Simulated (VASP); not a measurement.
**Which magnetic order does FeBiO3 take?**

Is FeBiO3 a ferromagnet or an antiferromagnet at this level? The start is a cell from a database of measured crystal structures.

Main program and level: VASP 6.6.1; PBE, DFT+U (Fe d 4.5 eV), spin-polarised, from parallel moments; plane waves and PAW (Fe, Bi_d, O), in the first sound run; inputs show where later runs differ.

**1. Set-up**

It takes space group R3c (No. 161, trigonal). Conventional cell: a = 5.588 Å, b = 5.588 Å, c = 13.867 Å, α = 90.00°, β = 90.00°, γ = 120.00°. Nearest to Fe lie 6 O at 1.94 to 2.12 Å. Nearest to Bi lie 6 O at 2.31 to 2.52 Å. Nearest to O lie 2 Fe at 1.94 to 2.12 Å and 2 Bi at 2.31 to 2.52 Å. Farther neighbours and most contacts between anions are not listed.

**2. Magnetic order, 10 atoms, start order ferro**

Each run starts from other signs of the moments at the same geometry and cutoff; gentle mixing helps it keep them. Any wave vector in a name is a fraction of the reciprocal vectors of the first cell as typed.

File INCAR:

```
SYSTEM = FeBiO3
PREC = Normal
ENCUT = 480
EDIFF = 1E-06
NELM = 150
ISMEAR = -1
SIGMA = 0.05
LREAL = .FALSE.
ALGO = Normal
GGA = PE
NBANDS = 51
ISPIN = 2
MAGMOM = 4 4 0 0 0 0 0 0 0 0
LDAU = .TRUE.
LDAUTYPE = 2
LDAUL = 2 -1 -1
LDAUU = 4.5 0 0
LDAUJ = 0 0 0
LDAUPRINT = 1
LASPH = .TRUE.
LMAXMIX = 4
LORBIT = 11
LWAVE = .FALSE.
LCHARG = .TRUE.
KPAR = 4
AMIX = 0.2
BMIX = 1E-04
AMIX_MAG = 0.8
BMIX_MAG = 1E-04
```

File POSCAR:

```
FeBiO3
1.0
    2.7938000000      1.6130011821      4.6223333333
   -2.7938000000      1.6130011821      4.6223333333
    0.0000000000     -3.2260023641      4.6223333333
Fe Bi O
2 2 6
Direct
    0.2212000000      0.2212000000      0.2212000000
    0.7212000000      0.7212000000      0.7212000000
    0.0000000000      0.0000000000      0.0000000000
    0.5000000000      0.5000000000      0.5000000000
    0.3973000000      0.5233000000      0.9423000000
    0.9423000000      0.3973000000      0.5233000000
    0.5233000000      0.9423000000      0.3973000000
    0.4423000000      0.0233000000      0.8973000000
    0.0233000000      0.8973000000      0.4423000000
    0.8973000000      0.4423000000      0.0233000000
```

File KPOINTS:

```
Automatic mesh
0
Gamma
8 8 8
0 0 0
```

Potentials, in the order of the species: Fe, Bi_d and O (PBE family, release 64).

Run with:

```sh
> mpirun -np 4 vasp_std
```

The program printed:

```text
[banner, memory and clock lines left out]
running    4 mpi-ranks, on    1 nodes
 distrk:  each k-point on    1 cores,    4 groups
 distr:  one band on    1 cores,    1 groups

 POSCAR found type information on POSCAR FeBiO
 POSCAR found :  3 types and      10 ions
 LDA part: xc-table for (Slater+PW92), standard interpolation
 POSCAR, INCAR and KPOINTS ok, starting setup
 FFT: planning ... GRIDC
 FFT: planning ... GRID_SOFT
 FFT: planning ... GRID
 WAVECAR not read
 entering main loop
       N       E                     dE             d eps       ncg     rms          rms(c)
DAV:   1     0.110884604651E+04    0.11088E+04   -0.37518E+04 13260   0.189E+03
DAV:   2     0.133798423320E+03   -0.97505E+03   -0.91569E+03 13949   0.541E+02
DAV:   3    -0.635355553879E+02   -0.19733E+03   -0.18718E+03 15601   0.247E+02
DAV:   4    -0.790574887687E+02   -0.15522E+02   -0.15318E+02 15795   0.718E+01
DAV:   5    -0.796892845460E+02   -0.63180E+00   -0.63012E+00 19375   0.143E+01    0.408E+01
DAV:   6    -0.634625235132E+02    0.16227E+02   -0.34524E+01 22278   0.727E+01    0.400E+01
DAV:   7    -0.620958007509E+02    0.13667E+01   -0.23062E+01 20604   0.456E+01    0.378E+01
DAV:   8    -0.635676521196E+02   -0.14719E+01   -0.11156E+01 18646   0.460E+01    0.223E+01
DAV:   9    -0.657014103325E+02   -0.21338E+01   -0.37452E+01 20329   0.103E+02    0.476E+01
DAV:  10    -0.623041503363E+02    0.33973E+01   -0.14455E+01 18096   0.497E+01    0.146E+01
DAV:  11    -0.623317182036E+02   -0.27568E-01   -0.56782E+00 19655   0.220E+01    0.436E+00
DAV:  12    -0.622204754574E+02    0.11124E+00   -0.65413E-01 17513   0.919E+00    0.241E+00
DAV:  13    -0.621845257261E+02    0.35950E-01   -0.73269E-02 18951   0.310E+00    0.159E+00
DAV:  14    -0.621683529186E+02    0.16173E-01   -0.26731E-02 17936   0.266E+00    0.747E-01
DAV:  15    -0.621668281031E+02    0.15248E-02   -0.17995E-02 18746   0.151E+00    0.279E-01
DAV:  16    -0.621671083828E+02   -0.28028E-03   -0.46860E-03 18864   0.852E-01    0.124E-01
DAV:  17    -0.621674826947E+02   -0.37431E-03   -0.12953E-03 18079   0.328E-01    0.153E-01
DAV:  18    -0.621673239988E+02    0.15870E-03   -0.12483E-03 16434   0.590E-01    0.457E-02
DAV:  19    -0.621673452096E+02   -0.21211E-04   -0.13169E-04 16817   0.148E-01    0.278E-02
DAV:  20    -0.621673478468E+02   -0.26373E-05   -0.23026E-05 16587   0.377E-02    0.231E-02
DAV:  21    -0.621673470737E+02    0.77312E-06   -0.30734E-06 10936   0.276E-02
   1 F= -.62167347E+02 E0= -.62167347E+02  d E =-.525758E-07  mag=    10.0007
```

It took 1.7 min on 4 MPI ranks of Intel Xeon 6975P-C (Granite Rapids), shared host; peak memory 2.2 GiB.

Lines that name or quote the potential files are left out of all logs, and their timing lines are given in words.

From OUTCAR (step 2):

```text
ion  position               nearest neighbor table
   1  0.221  0.221  0.221-   6 1.94   7 1.94   5 1.94   8 2.12  10 2.12   9 2.12   3 3.07   4 3.31
                             4 3.31   4 3.31
   2  0.721  0.721  0.721-  10 1.94   8 1.94   9 1.94   7 2.12   6 2.12   5 2.12   4 3.07   3 3.31
                             3 3.31   3 3.31
   3  0.000  0.000  0.000-   9 2.31  10 2.31   8 2.31   5 2.52   6 2.52   7 2.52   1 3.07   2 3.31
                             2 3.31   2 3.31
   4  0.500  0.500  0.500-   5 2.31   6 2.31   7 2.31   9 2.52  10 2.52   8 2.52   2 3.07   1 3.31
                             1 3.31   1 3.31
   5  0.397  0.523  0.942-   1 1.94   2 2.12   4 2.31   3 2.52
   6  0.942  0.397  0.523-   1 1.94   2 2.12   4 2.31   3 2.52
   7  0.523  0.942  0.397-   1 1.94   2 2.12   4 2.31   3 2.52
   8  0.442  0.023  0.897-   2 1.94   1 2.12   3 2.31   4 2.52
   9  0.023  0.897  0.442-   2 1.94   1 2.12   3 2.31   4 2.52
  10  0.897  0.442  0.023-   2 1.94   1 2.12   3 2.31   4 2.52

  LATTYP: Found a trigonal (rhomboedric) cell.
 ALAT       =     5.6367594146
 COS(alpha) =     0.5086831894

 Subroutine GETGRP returns: Found  6 space group operations
 (whereof  3 operations were pure point group operations)

The static configuration has the point symmetry C_3 .
 The point group associated with its full space group is C_3v.

 Found     65 irreducible k-points:

   k-points           NKPTS =     65   k-points in BZ     NKDIM =     65   number of bands    NBANDS=     51

   dimension x,y,z NGX =    30 NGY =   30 NGZ =   30
   dimension x,y,z NGXF=    60 NGYF=   60 NGZF=   60

   ENCUT  =  480.0 eV  35.28 Ry    5.94 a.u.  10.07 10.07 10.07*2*pi/ulx,y,z

   NELECT =      82.0000    total number of electrons

 k-points in reciprocal lattice and weights: Automatic mesh
   0.00000000  0.00000000  0.00000000       0.002
   0.12500000 -0.00000000 -0.00000000       0.012
   0.25000000 -0.00000000 -0.00000000       0.012
   0.37500000  0.00000000 -0.00000000       0.012
   0.50000000 -0.00000000 -0.00000000       0.006
   0.12500000  0.12500000 -0.00000000       0.012
   0.25000000  0.12500000 -0.00000000       0.023
   0.37500000  0.12500000 -0.00000000       0.023
   0.50000000  0.12500000  0.00000000       0.023
[...]
-0.37500000  0.50000000  0.37500000       0.012
   0.50000000  0.50000000  0.50000000       0.002

atom =   1  type =  1  l = 2

 onsite density matrix

spin component  1

  1.0129 -0.0222  0.0000 -0.0300  0.0000
 -0.0222  1.0308  0.0000  0.0000 -0.0300
  0.0000  0.0000  0.9833  0.0000  0.0000
 -0.0300  0.0000  0.0000  1.0308  0.0222
  0.0000 -0.0300  0.0000  0.0222  1.0129

spin component  2

  0.1553 -0.0378  0.0000 -0.0743  0.0000
 -0.0378  0.1945 -0.0000 -0.0000 -0.0743
  0.0000 -0.0000  0.0854  0.0000  0.0000
 -0.0743 -0.0000  0.0000  0.1945  0.0378
  0.0000 -0.0743  0.0000  0.0378  0.1553

 occupancies and eigenvectors

  o =  0.0854  v =  0.0000  0.0000  0.0000  0.0000  0.0000 -0.0000 -0.0000  1.0000  0.0000 -0.0000      0.0000  0.0000  0.0000  0.0000  0.0000  0.0000  0.0000  0.0000  0.0000  0.0000
  o =  0.0893  v =  0.0000  0.0000  0.0000  0.0000  0.0000  0.1507  0.5972  0.0000 -0.1698  0.7693      0.0000  0.0000  0.0000  0.0000  0.0000  0.0000  0.0000  0.0000  0.0000  0.0000
  o =  0.0893  v =  0.0000  0.0000  0.0000  0.0000  0.0000  0.7693  0.1698  0.0000  0.5972 -0.1507      0.0000  0.0000  0.0000  0.0000  0.0000  0.0000  0.0000  0.0000  0.0000  0.0000
  o =  0.2604  v =  0.0000  0.0000  0.0000  0.0000  0.0000 -0.5964  0.1469  0.0000  0.7700  0.1727      0.0000  0.0000  0.0000  0.0000  0.0000  0.0000  0.0000  0.0000  0.0000  0.0000
  o =  0.2604  v =  0.0000  0.0000  0.0000  0.0000  0.0000  0.1727 -0.7700  0.0000  0.1469  0.5964      0.0000  0.0000  0.0000  0.0000  0.0000  0.0000  0.0000  0.0000  0.0000  0.0000
  o =  0.9833  v = -0.0000 -0.0000  1.0000  0.0000 -0.0000  0.0000  0.0000  0.0000  0.0000  0.0000      0.0000  0.0000  0.0000  0.0000  0.0000  0.0000  0.0000  0.0000  0.0000  0.0000
  o =  0.9835  v =  0.2050  0.5767  0.0000 -0.2252  0.7581  0.0000  0.0000  0.0000  0.0000  0.0000      0.0000  0.0000  0.0000  0.0000  0.0000  0.0000  0.0000  0.0000  0.0000  0.0000
  o =  0.9835  v =  0.7581  0.2252  0.0000  0.5767 -0.2050  0.0000  0.0000  0.0000  0.0000  0.0000      0.0000  0.0000  0.0000  0.0000  0.0000  0.0000  0.0000  0.0000  0.0000  0.0000
  o =  1.0602  v = -0.5748  0.1984  0.0000  0.7598  0.2301  0.0000  0.0000  0.0000  0.0000  0.0000      0.0000  0.0000  0.0000  0.0000  0.0000  0.0000  0.0000  0.0000  0.0000  0.0000
  o =  1.0602  v =  0.2301 -0.7598 -0.0000  0.1984  0.5748  0.0000  0.0000  0.0000  0.0000  0.0000      0.0000  0.0000  0.0000  0.0000  0.0000  0.0000  0.0000  0.0000  0.0000  0.0000

atom =   2  type =  1  l = 2

 onsite density matrix

spin component  1

  1.0129  0.0222 -0.0000 -0.0300 -0.0000
  0.0222  1.0308  0.0000 -0.0000 -0.0300
 -0.0000  0.0000  0.9833 -0.0000  0.0000
 -0.0300 -0.0000 -0.0000  1.0308 -0.0222
 -0.0000 -0.0300  0.0000 -0.0222  1.0129

spin component  2

  0.1553  0.0378 -0.0000 -0.0743 -0.0000
  0.0378  0.1945 -0.0000  0.0000 -0.0743
 -0.0000 -0.0000  0.0854 -0.0000  0.0000
 -0.0743  0.0000 -0.0000  0.1945 -0.0378
 -0.0000 -0.0743  0.0000 -0.0378  0.1553

 occupancies and eigenvectors

  o =  0.0854  v =  0.0000  0.0000  0.0000  0.0000  0.0000  0.0000 -0.0000  1.0000 -0.0000 -0.0000      0.0000  0.0000  0.0000  0.0000  0.0000  0.0000  0.0000  0.0000  0.0000  0.0000
  o =  0.0893  v =  0.0000  0.0000  0.0000  0.0000  0.0000  0.1501 -0.5971 -0.0000 -0.1702 -0.7694      0.0000  0.0000  0.0000  0.0000  0.0000  0.0000  0.0000  0.0000  0.0000  0.0000
  o =  0.0893  v =  0.0000  0.0000  0.0000  0.0000  0.0000  0.7694 -0.1702 -0.0000  0.5971  0.1501      0.0000  0.0000  0.0000  0.0000  0.0000  0.0000  0.0000  0.0000  0.0000  0.0000
  o =  0.2604  v =  0.0000  0.0000  0.0000  0.0000  0.0000 -0.5964 -0.1468 -0.0000  0.7700 -0.1728      0.0000  0.0000  0.0000  0.0000  0.0000  0.0000  0.0000  0.0000  0.0000  0.0000
  o =  0.2604  v =  0.0000  0.0000  0.0000  0.0000  0.0000  0.1728  0.7700 -0.0000  0.1468 -0.5964      0.0000  0.0000  0.0000  0.0000  0.0000  0.0000  0.0000  0.0000  0.0000  0.0000
  o =  0.9833  v =  0.0000 -0.0000  1.0000 -0.0000 -0.0000  0.0000  0.0000  0.0000  0.0000  0.0000      0.0000  0.0000  0.0000  0.0000  0.0000  0.0000  0.0000  0.0000  0.0000  0.0000
  o =  0.9835  v =  0.2050 -0.5767 -0.0000 -0.2251 -0.7581  0.0000  0.0000  0.0000  0.0000  0.0000      0.0000  0.0000  0.0000  0.0000  0.0000  0.0000  0.0000  0.0000  0.0000  0.0000
  o =  0.9835  v =  0.7581 -0.2251 -0.0000  0.5767  0.2050  0.0000  0.0000  0.0000  0.0000  0.0000      0.0000  0.0000  0.0000  0.0000  0.0000  0.0000  0.0000  0.0000  0.0000  0.0000
  o =  1.0602  v = -0.5748 -0.1985 -0.0000  0.7598 -0.2301  0.0000  0.0000  0.0000  0.0000  0.0000      0.0000  0.0000  0.0000  0.0000  0.0000  0.0000  0.0000  0.0000  0.0000  0.0000
  o =  1.0602  v =  0.2301  0.7598  0.0000  0.1985 -0.5748  0.0000  0.0000  0.0000  0.0000  0.0000      0.0000  0.0000  0.0000  0.0000  0.0000  0.0000  0.0000  0.0000  0.0000  0.0000

 average (electrostatic) potential at core
       1 -45.4191       2 -45.4191       3-104.6639       4-104.6639       5 -68.4718
       6 -68.4718       7 -68.4718       8 -68.4718       9 -68.4718      10 -68.4718

 E-fermi :   6.6809

 spin component 1
 k-point     1 :       0.0000    0.0000    0.0000
  band No.  band energies     occupation
    ...
     42       4.6568      1.00000
     43       4.6568      1.00000
     44       4.9851      1.00000
     45       5.9438      1.00000
     46       5.9438      1.00000
     47      10.8325      0.00000
     48      10.8325      0.00000
     49      11.3478      0.00000
     50      11.7057      0.00000
     51      11.7205      0.00000

 k-point     2 :       0.1250   -0.0000   -0.0000
  band No.  band energies     occupation
    ...
     42       4.6556      1.00000
     43       4.8265      1.00000
     44       5.0781      1.00000
     45       5.8460      1.00000
     46       5.8540      1.00000
     47      10.5397      0.00000
     48      10.6543      0.00000
     49      11.3106      0.00000
     50      11.5625      0.00000
     51      11.5861      0.00000

 k-point     3 :       0.2500   -0.0000   -0.0000
  band No.  band energies     occupation
    ...
     42       4.7081      1.00000
     43       4.9165      1.00000
     44       5.0913      1.00000
     45       5.6212      1.00000
     46       5.6464      1.00000
     47       9.9559      0.00000
     48      10.2091      0.00000
     49      11.0663      0.00000
     50      11.2100      0.00000
     51      11.4623      0.00000

 k-point     4 :       0.3750    0.0000   -0.0000
  band No.  band energies     occupation
    ...
     42       4.7991      1.00000
     43       4.8925      1.00000
     44       4.9955      1.00000
     45       5.3439      1.00000
     46       5.4860      1.00000
     47       9.4261      0.00000
     48       9.6526      0.00000
     49      10.8014      0.00000
     50      10.8841      0.00000
     51      11.4606      0.00000

 k-point     5 :       0.5000   -0.0000   -0.0000
  band No.  band energies     occupation
    ...
     42       4.6336      1.00000
     43       5.0339      1.00000
     44       5.0339      1.00000
     45       5.2719      1.00000
     46       5.2719      1.00000
     47       9.2932      0.00000
     48       9.2932      0.00000
     49      10.7365      0.00000
     50      10.7365      0.00000
     51      11.5044      0.00000

 k-point     6 :       0.1250    0.1250   -0.0000
  band No.  band energies     occupation
    ...
     42       4.6007      1.00000
     43       4.8020      1.00000
     44       5.1433      1.00000
     45       5.6956      1.00000
     46       5.9424      1.00000
     47      10.4310      0.00000
     48      10.7358      0.00000
     49      11.2341      0.00000
     50      11.3580      0.00000
     51      11.6927      0.00000

  Total        2.6613416      2.6613416      4.0150335      0.0000000      0.0000000      0.0000000
  in kB       34.1168318     34.1168318     51.4703641      0.0000000      0.0000000      0.0000000
  external PRESSURE =      39.9013426 kB  Pullay stress =       0.0000000 kB

  energy-cutoff  :      480.00
  volume of cell :      124.98
      direct lattice vectors                 reciprocal lattice vectors
     2.793800000  1.613001182  4.622333333     0.178967714  0.103327058  0.072113651
    -2.793800000  1.613001182  4.622333333    -0.178967714  0.103327058  0.072113651
     0.000000000 -3.226002364  4.622333333     0.000000000 -0.206654116  0.072113651

 POSITION                                       TOTAL-FORCE (eV/Angst)
 -----------------------------------------------------------------------------------
      0.00000      0.00000      3.06738        -0.000000     -0.000000     -0.014000
      0.00000      0.00000     10.00088        -0.000000     -0.000000     -0.014000
      0.00000      0.00000      0.00000        -0.000000     -0.000000     -0.111768
      0.00000      0.00000      6.93350        -0.000000     -0.000000     -0.111768
     -0.35202     -1.55493      8.61094        -0.194165      0.380870      0.041923
      1.52262      0.47261      8.61094        -0.232761     -0.358587      0.041923
     -1.17060      1.08232      8.61094         0.426926     -0.022283      0.041923
      1.17060     -2.14368      6.29978        -0.426926     -0.022283      0.041923
     -2.44178      0.05807      6.29978         0.194165      0.380870      0.041923
      1.27118      2.08561      6.29978         0.232761     -0.358587      0.041923
 -----------------------------------------------------------------------------------
    total drift:                               -0.000000      0.000005      0.004793

  FREE ENERGIE OF THE ION-ELECTRON SYSTEM (eV)
  ---------------------------------------------------
  free  energy   TOTEN  =       -62.1673470737 eV

  energy  without entropy=      -62.1673470211  energy(sigma->0) =      -62.16734705

 total charge
# of ion       s       p       d       tot
------------------------------------------
    1        0.386   0.561   5.828   6.775
    2        0.386   0.561   5.828   6.775
    3        1.651   0.844  10.017  12.511
    4        1.651   0.844  10.017  12.511
    5        1.574   3.439   0.000   5.013
    6        1.574   3.439   0.000   5.013
    7        1.574   3.439   0.000   5.013
    8        1.574   3.439   0.000   5.013
    9        1.574   3.439   0.000   5.013
   10        1.574   3.439   0.000   5.013
--------------------------------------------------
tot         13.518  23.443  31.689  68.650

 magnetization (x)
# of ion       s       p       d       tot
------------------------------------------
    1        0.026   0.045   4.278   4.348
    2        0.026   0.045   4.278   4.348
    3        0.003   0.012   0.001   0.016
    4        0.003   0.012   0.001   0.016
    5        0.011   0.172   0.000   0.183
    6        0.011   0.172   0.000   0.183
    7        0.011   0.172   0.000   0.183
    8        0.011   0.172   0.000   0.183
    9        0.011   0.172   0.000   0.183
   10        0.011   0.172   0.000   0.183
--------------------------------------------------
tot          0.125   1.145   8.557   9.827

[... 6 further parts left out ...]
```

The magnetic state follows from one typed start and may not be the lowest. The gap is read on the k-mesh alone, so it is an upper bound where the band edges lie off the mesh.

This step gave:

```yaml
electronic_cycles: 21
electrons: 82
free_energy_toten: -62.1673 eV
fermi_energy: 6.681 eV
moment_of_the_cell_from_the_last_line_of_the_log: 10.00 μB
metallic: no
gap_on_the_k_mesh: 1.523 eV
least_direct_gap_on_the_k_mesh: 1.559 eV
```

Spin moment in the PAW sphere by atom:

| atom | spin moment in the PAW sphere (μB) |
| --- | --- |
| Fe1 | 4.35 |
| Fe2 | 4.35 |
| Bi3 | 0.02 |
| Bi4 | 0.02 |
| O5 | 0.18 |
| O6 | 0.18 |
| O7 | 0.18 |
| O8 | 0.18 |
| O9 | 0.18 |
| O10 | 0.18 |

Force by atom:

| atom | x (eV/Å) | y (eV/Å) | z (eV/Å) | size |
| --- | --- | --- | --- | --- |
| Fe1 | 0.000 | 0.000 | -0.014 | 0.014 |
| Fe2 | 0.000 | 0.000 | -0.014 | 0.014 |
| Bi3 | 0.000 | 0.000 | -0.112 | 0.112 |
| Bi4 | 0.000 | 0.000 | -0.112 | 0.112 |
| O5 | -0.194 | 0.381 | 0.042 | 0.430 |
| O6 | -0.233 | -0.359 | 0.042 | 0.430 |
| O7 | 0.427 | -0.022 | 0.042 | 0.430 |
| O8 | -0.427 | -0.022 | 0.042 | 0.430 |
| O9 | 0.194 | 0.381 | 0.042 | 0.430 |
| O10 | 0.233 | -0.359 | 0.042 | 0.430 |

[end of part 1 of 4]

[Lines on the potential files, build, host, timing and source positions are cut from VASP's logs without a mark.]

[Logs are printed without paths, hosts, clocks, repeated set-up lines and the standing remarks that a program may print on its own settings, such as how far it seeks lower states.]

[Hosts, paths, dates, database ids (printed as entryN), source tags and the programs' standing remarks are cut or masked in the printed files.]

[Runs that stopped without an error message from VASP are left out.]

[In band tables of VASP the shares of atoms and orbitals are scaled to a sum of 1 inside the atoms' spheres.]
